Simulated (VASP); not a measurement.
Crystal: Be2Ag.

```
CELL_PARAMETERS angstrom
-0.01759 3.19861 3.17217
3.07284 0.02535 3.12923
3.10376 3.18658 -0.00557
ATOMIC_POSITIONS crystal
Be 0.12539 0.12237 0.12371
Be 0.63111 0.12228 0.12474
Be 0.12570 0.12588 0.62507
Be 0.12261 0.62620 0.12559
Ag 0.49631 0.50651 0.49976
Ag 0.74888 0.74676 0.75113
```

The cell isn't the ideal one: cell sheared at random, sigma 0.01, atoms nudged by 0.01 Å.

- Program: VASP 6.6.1
- Task: relaxation of cell and atoms
- Functional: RPBE
- Potentials or basis: VASP PAW PBE potentials, release 64 (Be, Ag)
- Cutoff: 600 eV
- k mesh: 7 × 7 × 7
- Occupations: methfessel-paxton, width 0.1 eV
- Spin: no spin polarisation

At the start: pressure 11.8 GPa; volume 10.35 Å³/atom.

Question: Where does the relaxation end?

Answer: Over 8 steps the energy falls by 34.2 meV/atom and the volume is 11.24 Å³/atom (+8.6 %); space group Fd-3m (No. 227, to 0.05 Å).

The path:
```
step  energy change (eV)  largest force (eV/Å)  pressure (GPa)  volume (Å³)
   1              0.0000                0.2749           11.80        62.11
   2             -0.1856                0.0897           -2.76        69.21
   3             -0.1986                0.1165           -0.19        67.62
   4             -0.1985                0.1138           -0.40        67.73
   5             -0.2026                0.0792           -0.26        67.64
   6             -0.2050                0.0501           -0.04        67.50
   7             -0.2050                0.0500           -0.05        67.49
   8             -0.2054                0.0170            0.06        67.44
```

Final structure:
```xyz
6
Lattice="0.0006 3.2329 3.2304 3.2279 -0.0002 3.2312 3.2281 3.2338 -0.0005" Properties=species:S:1:pos:R:3 pbc="T T T"
Be    0.8054    0.8108    0.8086
Be    0.8087    2.4252    2.4234
Be    2.4210    2.4259    0.8085
Be    2.4191    0.8071    2.4218
Ag    3.2297    3.2310    3.2302
Ag    4.8436    4.8495    4.8451
```

Caveat: the PAW data sets were made with another functional, which shifts forces and pressure a little.

Time and hardware: the RPBE cell relaxation behind this (6 atoms in its input) took 13 min of wall time on one MPI rank of AMD EPYC 9R45 (Zen 5). Command: `mpirun -np 1 vasp_std > vasp.out`. The host was shared, so the time is rough.
